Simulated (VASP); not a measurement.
# LaNiC2 (Amm2) in VASP: single point with PBEsol

Aim: the single point of LaNiC2 with PBEsol.

Everything below comes from runs of VASP 6.6.1. Logs are shortened: lines on timing, memory, paths and dates and some standing lists are left out, and cuts for length are marked.

**1. The cell of the first run**

The structure is orthorhombic, space group Amm2 (No. 38). Conventional cell: a = 3.951 Å, b = 4.525 Å, c = 6.034 Å, α = 90.00°, β = 90.00°, γ = 90.00°. La (site symmetry mm2) has 8 C at 2.77 to 2.80 Å and 6 Ni at 3.07 to 3.08 Å within 3.6 Å. Ni (site symmetry mm2) has 4 C at 1.95 to 1.99 Å within 2.6 Å. Within 1.8 Å of C (site symmetry m) lie 1 C at 1.36 Å.

**2. Single point, PBEsol**

INCAR reads:

```
PREC = Accurate ; ENCUT = 600
EDIFF = 1E-6 ; ISMEAR = 0
SIGMA = 0.1 ; LREAL = False
LASPH = True ; NELM = 200
ALGO = Normal ; ISIF = 2
LWAVE = False ; LCHARG = False
GGA = PS ; NBANDS = 22
GGA_COMPAT = False ; LMAXMIX = 6
```

KPOINTS reads:

```
regular mesh
0
Gamma
  10 12 12
```

POSCAR reads:

```
LaNiC2
1.0
    3.9506587288      0.0000000000      0.0000000000
    0.0000000000      2.2627456476      3.0171078997
    0.0000000000     -2.2627456476      3.0171078997
La Ni C
1 1 2
Direct
    0.0000000000      0.0009303885      0.0009303885
    0.5000000000      0.6116942775      0.6116942775
    0.5000000000      0.4519872266      0.1503871074
    0.5000000000      0.1503871074      0.4519872266
```

Potentials or basis: VASP PAW PBE potentials, release 64 (La, Ni, C).

On the command line:

```
$ cat potpaw_PBE.64/La/POTCAR potpaw_PBE.64/Ni/POTCAR potpaw_PBE.64/C/POTCAR > POTCAR
$ mpirun -np 1 vasp_std > vasp.out
```

OUTCAR:

```text
PREC = Accurate
   ENCUT = 600
   EDIFF = 1E-6
   ISMEAR = 0
   LREAL = False
   LASPH = True
   NELM = 200
   ISIF = 2
   GGA = PS

 ion  position               nearest neighbor table
   1  0.000  0.001  0.001-   3 2.77   4 2.77   3 2.77   4 2.77   4 2.80   3 2.80   4 2.80   3 2.80
                             2 3.07   2 3.07   2 3.08   2 3.08   2 3.08   2 3.08
   2  0.500  0.612  0.612-   4 1.95   3 1.95   3 1.99   4 1.99   1 3.07   1 3.07   1 3.08   1 3.08
                             1 3.08   1 3.08
   3  0.500  0.452  0.150-   4 1.36   2 1.95   2 1.99   1 2.77   1 2.77   1 2.80   1 2.80
   4  0.500  0.150  0.452-   3 1.36   2 1.95   2 1.99   1 2.77   1 2.77   1 2.80   1 2.80

  LATTYP: Found a base centered orthorhombic cell.
 ALAT       =     4.5254912952
 B/A-ratio  =     1.3333835833
 C/A-ratio  =     0.8729789698

  Lattice vectors:

 A1 = (   0.0000000000,   2.2627456476,  -3.0171078997)
 A2 = (   0.0000000000,   2.2627456476,   3.0171078997)
 A3 = (   3.9506587288,   0.0000000000,   0.0000000000)

Analysis of symmetry for initial positions (statically):
=====================================================================
 Subroutine PRICEL returns:
 Original cell was already a primitive cell.

 Routine SETGRP: Setting up the symmetry group for a
 base centered orthorhombic supercell.

 Subroutine GETGRP returns: Found  4 space group operations
 (whereof  4 operations were pure point group operations)
 out of a pool of  8 trial point group operations.

The static configuration has the point symmetry C_2v.

Analysis of symmetry for dynamics (positions and initial velocities):
=====================================================================
 Subroutine PRICEL returns:
 Original cell was already a primitive cell.

 Routine SETGRP: Setting up the symmetry group for a
 base centered orthorhombic supercell.

 Subroutine GETGRP returns: Found  4 space group operations
 (whereof  4 operations were pure point group operations)
 out of a pool of  8 trial point group operations.

The dynamic configuration has the point symmetry C_2v.

 Subroutine INISYM returns: Found  4 space group operations
 (whereof  4 operations are pure point group operations),
 and found     1 'primitive' translations

----------------------------------------------------------------------------------------

                                     Primitive cell

  volume of cell :      53.9419

  direct lattice vectors                    reciprocal lattice vectors
     3.950658729  0.000000000  0.000000000     0.253122345  0.000000000  0.000000000
     0.000000000  2.262745648  3.017107900     0.000000000  0.220970484  0.165721617
     0.000000000 -2.262745648  3.017107900     0.000000000 -0.220970484  0.165721617

  length of vectors
     3.950658729  3.771333709  3.771333709     0.253122345  0.276209357  0.276209357

  position of ions in fractional coordinates (direct lattice)
     0.000000000  0.000930389  0.000930389
     0.500000000  0.611694277  0.611694277
     0.500000000  0.451987227  0.150387107
     0.500000000  0.150387107  0.451987227

  ion indices of the primitive-cell ions
   primitive index   ion index
                 1           1
                 2           2
                 3           3
                 4           4

----------------------------------------------------------------------------------------

 KPOINTS: regular mesh

Automatic generation of k-mesh.
 Grid dimensions read from file:
 generate k-points for:   10   12   12

 Generating k-lattice:

  Cartesian coordinates                     Fractional coordinates (reciprocal lattice)
     0.025312234  0.000000000  0.000000000     0.100000000  0.000000000  0.000000000
     0.000000000  0.018414207  0.013810135     0.000000000  0.083333333  0.000000000
     0.000000000 -0.018414207  0.013810135     0.000000000  0.000000000  0.083333333

  Length of vectors
     0.025312234  0.023017446  0.023017446

  Shift w.r.t. Gamma in fractional coordinates (k-lattice)
     0.000000000  0.000000000  0.000000000

 Subroutine IBZKPT returns following result:
 ===========================================

 Found    258 irreducible k-points:

 Following reciprocal coordinates:
            Coordinates               Weight
  0.000000  0.000000  0.000000      1.000000
  0.100000  0.000000  0.000000      2.000000
  0.200000  0.000000  0.000000      2.000000
  0.300000  0.000000  0.000000      2.000000
  0.400000  0.000000  0.000000      2.000000
  0.500000  0.000000  0.000000      1.000000
[... 16 lines left out ...]
  0.400000  0.250000  0.000000      8.000000
  0.500000  0.250000  0.000000      4.000000
 [... further k-points ...]
   k-points           NKPTS =    258   k-points in BZ     NKDIM =    258   number of bands    NBANDS=     22
   number of dos      NEDOS =    301   number of ions     NIONS =      4
   total plane-waves  NPLWV =  28800
   dimension x,y,z NGX =    32 NGY =   30 NGZ =   30
   dimension x,y,z NGXF=    64 NGYF=   60 NGZF=   60
   ions per type =               1   1   2
   NGX,Y,Z   is equivalent  to a cutoff of  13.47, 13.22, 13.22 a.u.
   NGXF,Y,Z  is equivalent  to a cutoff of  26.93, 26.45, 26.45 a.u.
 SYSTEM =  unknown system
   PREC   = accura    normal or accurate (medium, high low for compatibility)
   ISTART =      0    job   : 0-new  1-cont  2-samecut
   ICHARG =      2    charge: 1-file 2-atom 10-const
   ISPIN  =      1    spin polarized calculation?
   LNONCOLLINEAR =      F non collinear calculations
   LSORBIT =      F    spin-orbit coupling
   LASPH  =      T    aspherical Exc in radial PAW
   ENCUT  =  600.0 eV  44.10 Ry    6.64 a.u.   7.89  7.53  7.53*2*pi/ulx,y,z
   NELM   =    200;   NELMIN=  2; NELMDL= -5     # of ELM steps
   EDIFF  = 0.1E-05   stopping-criterion for ELM
   LREAL  =      F    real-space projection
   EDIFFG = 0.1E-04   stopping-criterion for IOM
   NSW    =      0    number of steps for IOM
   IBRION =     -1    ionic relax: 0-MD 1-quasi-New 2-CG
   NFREE  =      0    steps in history (QN), initial steepest desc. (CG)
   ISIF   =      2    stress and relaxation
   ISYM   =      2    0-nonsym 1-usesym 2-fastsym
   POTIM  = 0.5000    time-step for ionic-motion
   TEBEG  =    0.0;   TEEND  =   0.0 temperature during run
   PSTRESS=    0.0 pullay stress
   NELECT =      29.0000    total number of electrons
   NUPDOWN=      -1.0000    fix difference up-down
   EMIN   =  10.00;   EMAX   =-10.00  energy-range for DOS
   EFERMI =   0.00;   METHOD = LEGACY
   ISMEAR =     0;   SIGMA  =   0.10  broadening in eV -4-tet -1-fermi 0-gaus
   EFERMI_NEDOS =   21; number of points for ismear=-14 and -15
   IALGO  =     38    algorithm
   IMIX   =      4    mixing-type and parameters
     AMIX     =   0.40;   BMIX     =  1.00
     AMIX_MAG =   1.60;   BMIX_MAG =  1.00
  volume/ion in A,a.u.               =      13.49        91.00
  Fermi-wavevector in a.u.,A,eV,Ry     =   1.331166  2.515539 24.109554  1.772002
  Thomas-Fermi vector in A             =   2.460197
   LORBIT       =      0    0 simple, 1 ext, 2 COOP (PROOUT), +10 PAW based schemes
   GGA     = PS    functional components
   LHFCALC =     F    Hartree Fock is set to
   AEXX    =    0.0000 exact exchange contribution
   IVDW    =     0    specifies the selected vdW correction
   LEPSILON=     F    determine dielectric tensor
   LRPA    =     F    only Hartree local field effects (RPA)
 non-spin polarized calculation
 Gauss-broadening in eV      SIGMA  =   0.10
  energy-cutoff  :      600.00
  volume of cell :       53.94
 maximum number of plane-waves:      1832
 NGX is ok and might be reduce to    32
   NGX = 15   NGY = 15   NGZ = 15

 number of electron      28.9999994 magnetization

 Free energy of the ion-electron system (eV)
  ---------------------------------------------------
  ext. energy  EPLUGINS =         0.00000000
  ---------------------------------------------------
  free energy    TOTEN  =       -31.94959563 eV

  energy without entropy =      -31.93885731  energy(sigma->0) =      -31.94422647

 E-fermi :   9.3912     XC(G=0): -11.6428

 val. band max:        9.3860156955   @ k =   0.2000  -0.3333   0.2500
 cond. band min:       9.4206094810   @ k =   0.0000  -0.4167   0.2500
 fundamental gap:      0.0345937855
 Fermi energy:         9.3911969471

 k-point     1 :       0.0000    0.0000    0.0000
  band No.  band energies     occupation
      1     -22.9368      2.00000
      2      -6.7328      2.00000
      3      -6.6533      2.00000
      4      -6.4760      2.00000
      5      -5.7302      2.00000
      6       1.4256      2.00000
[... 14 lines left out ...]
     21      12.2275      0.00000
     22      12.3416      0.00000

 k-point     2 :       0.1000    0.0000    0.0000
  band No.  band energies     occupation
      1     -22.9315      2.00000
      2      -7.1479      2.00000
      3      -6.4670      2.00000
      4      -6.4608      2.00000
      5      -5.4961      2.00000
      6       1.4383      2.00000
[... 14 lines left out ...]
     21      12.2255      0.00000
     22      12.3392      0.00000

 k-point     3 :       0.2000    0.0000    0.0000
  band No.  band energies     occupation
      1     -22.9176      2.00000
      2      -7.6473      2.00000
      3      -6.4433      2.00000
      4      -6.3674      2.00000
      5      -5.0601      2.00000
      6       1.4716      2.00000
[... 14 lines left out ...]
     21      12.2303      0.00000
     22      12.3454      0.00000
[... 476 lines left out ...]
 k-point    23 :       0.4000    0.2500    0.0000
  band No.  band energies     occupation
      1     -22.8486      2.00000
      2      -8.0415      2.00000
      3      -6.8232      2.00000
      4      -6.3119      2.00000
      5      -4.7560      2.00000
      6       1.3560      2.00000
[... 14 lines left out ...]
     21      12.2221      0.00000
     22      12.2974      0.00000

 k-point    24 :       0.5000    0.2500    0.0000
  band No.  band energies     occupation
      1     -22.8435      2.00000
      2      -8.1195      2.00000
      3      -6.7923      2.00000
      4      -6.2981      2.00000
      5      -4.7516      2.00000
      6       1.4042      2.00000
[... 14 lines left out ...]
     21      12.2056      0.00000
     22      12.2894      0.00000

 [... further k-points ...]
[... 5 lines left out ...]
  --------------------------------------------------------------------------------------
  -------------------------------------------------------------------------------------
  Total       -0.1270294      0.0879037      0.0687686      0.0000000      0.0000000      0.0000000
  in kB       -3.7730175      2.6109072      2.0425586      0.0000000      0.0000000      0.0000000
  external PRESSURE =       0.2934828 kB  Pullay stress =       0.0000000 kB

 VOLUME and BASIS-vectors are now :
 -----------------------------------------------------------------------------
  energy-cutoff  :      600.00
  volume of cell :       53.94
      direct lattice vectors                 reciprocal lattice vectors
     3.950658729  0.000000000  0.000000000     0.253122345  0.000000000  0.000000000
     0.000000000  2.262745648  3.017107900     0.000000000  0.220970484  0.165721617
     0.000000000 -2.262745648  3.017107900     0.000000000 -0.220970484  0.165721617

 POSITION                                       TOTAL-FORCE (eV/Angst)
 -----------------------------------------------------------------------------------
      0.00000      0.00000      0.00561         0.000000      0.000000     -0.009000
      1.97533      0.00000      3.69110         0.000000      0.000000      0.035903
      1.97533      0.68244      1.81743         0.000000      0.060472     -0.013452
      1.97533     -0.68244      1.81743         0.000000     -0.060472     -0.013452
 -----------------------------------------------------------------------------------
    total drift:                                0.000000     -0.000000     -0.000419

  FREE ENERGIE OF THE ION-ELECTRON SYSTEM (eV)
  ---------------------------------------------------
  free  energy   TOTEN  =       -31.9495956317 eV

  energy  without entropy=      -31.9388573144  energy(sigma->0) =      -31.94422647
```

Wall time 4.4 min (1 thread of Intel Xeon Platinum 8375C at 2.90GHz (Ice Lake), shared host); peak memory 0.56 GiB.

What came out:

* Free energy: -31.9496 eV
* Pressure: 0.0 GPa
* Largest force: 0.062 eV/Å
* Band gap on the k mesh: zero (an odd number of electrons rules out a gap without spin polarisation)

Forces in eV/Å, atoms in the order of the input:
```
La   0.000  0.000 -0.009
Ni   0.000  0.000  0.036
C    0.000  0.060 -0.013
C    0.000 -0.060 -0.013
```

Stress tensor (GPa, compression positive):
```
-0.38  0.00  0.00
 0.00  0.26  0.00
 0.00  0.00  0.20
```

Levels at points of the mesh, in eV from the Fermi level:
| k point | band 11 | band 12 | band 13 | band 14 | band 15 | band 16 | band 17 | band 18 |
| --- | --- | --- | --- | --- | --- | --- | --- | --- |
| (0.00, 0.00, 0.00) | -2.69 | -2.32 | -1.80 | -1.02 | 0.31 | 0.51 | 0.92 | 2.23 |
| (0.50, 0.00, 0.00) | -2.55 | -2.35 | -2.01 | -0.75 | -0.60 | 0.03 | 1.01 | 2.32 |
| (0.00, 0.50, 0.00) | -2.63 | -2.58 | -2.09 | -1.35 | 0.12 | 0.74 | 2.27 | 2.40 |
| (0.50, 0.50, 0.00) | -2.54 | -2.12 | -1.74 | -1.38 | -0.60 | 1.76 | 1.95 | 2.52 |
| (0.00, 0.50, 0.50) | -3.39 | -3.12 | -2.15 | -1.22 | 1.22 | 1.37 | 1.92 | 2.36 |
| (0.50, 0.50, 0.50) | -2.69 | -2.14 | -2.03 | -1.65 | -0.14 | 1.85 | 2.41 | 2.53 |

Caveat: the PAW data sets were made with another functional, which shifts forces and pressure a little; spin-orbit coupling is left out, which moves the levels of the heavy elements; an odd number of electrons without spin polarisation forces a metal; a magnetic or distorted state may lie lower.

The gap in the log of VASP goes by the Fermi energy; the results here count the filled bands.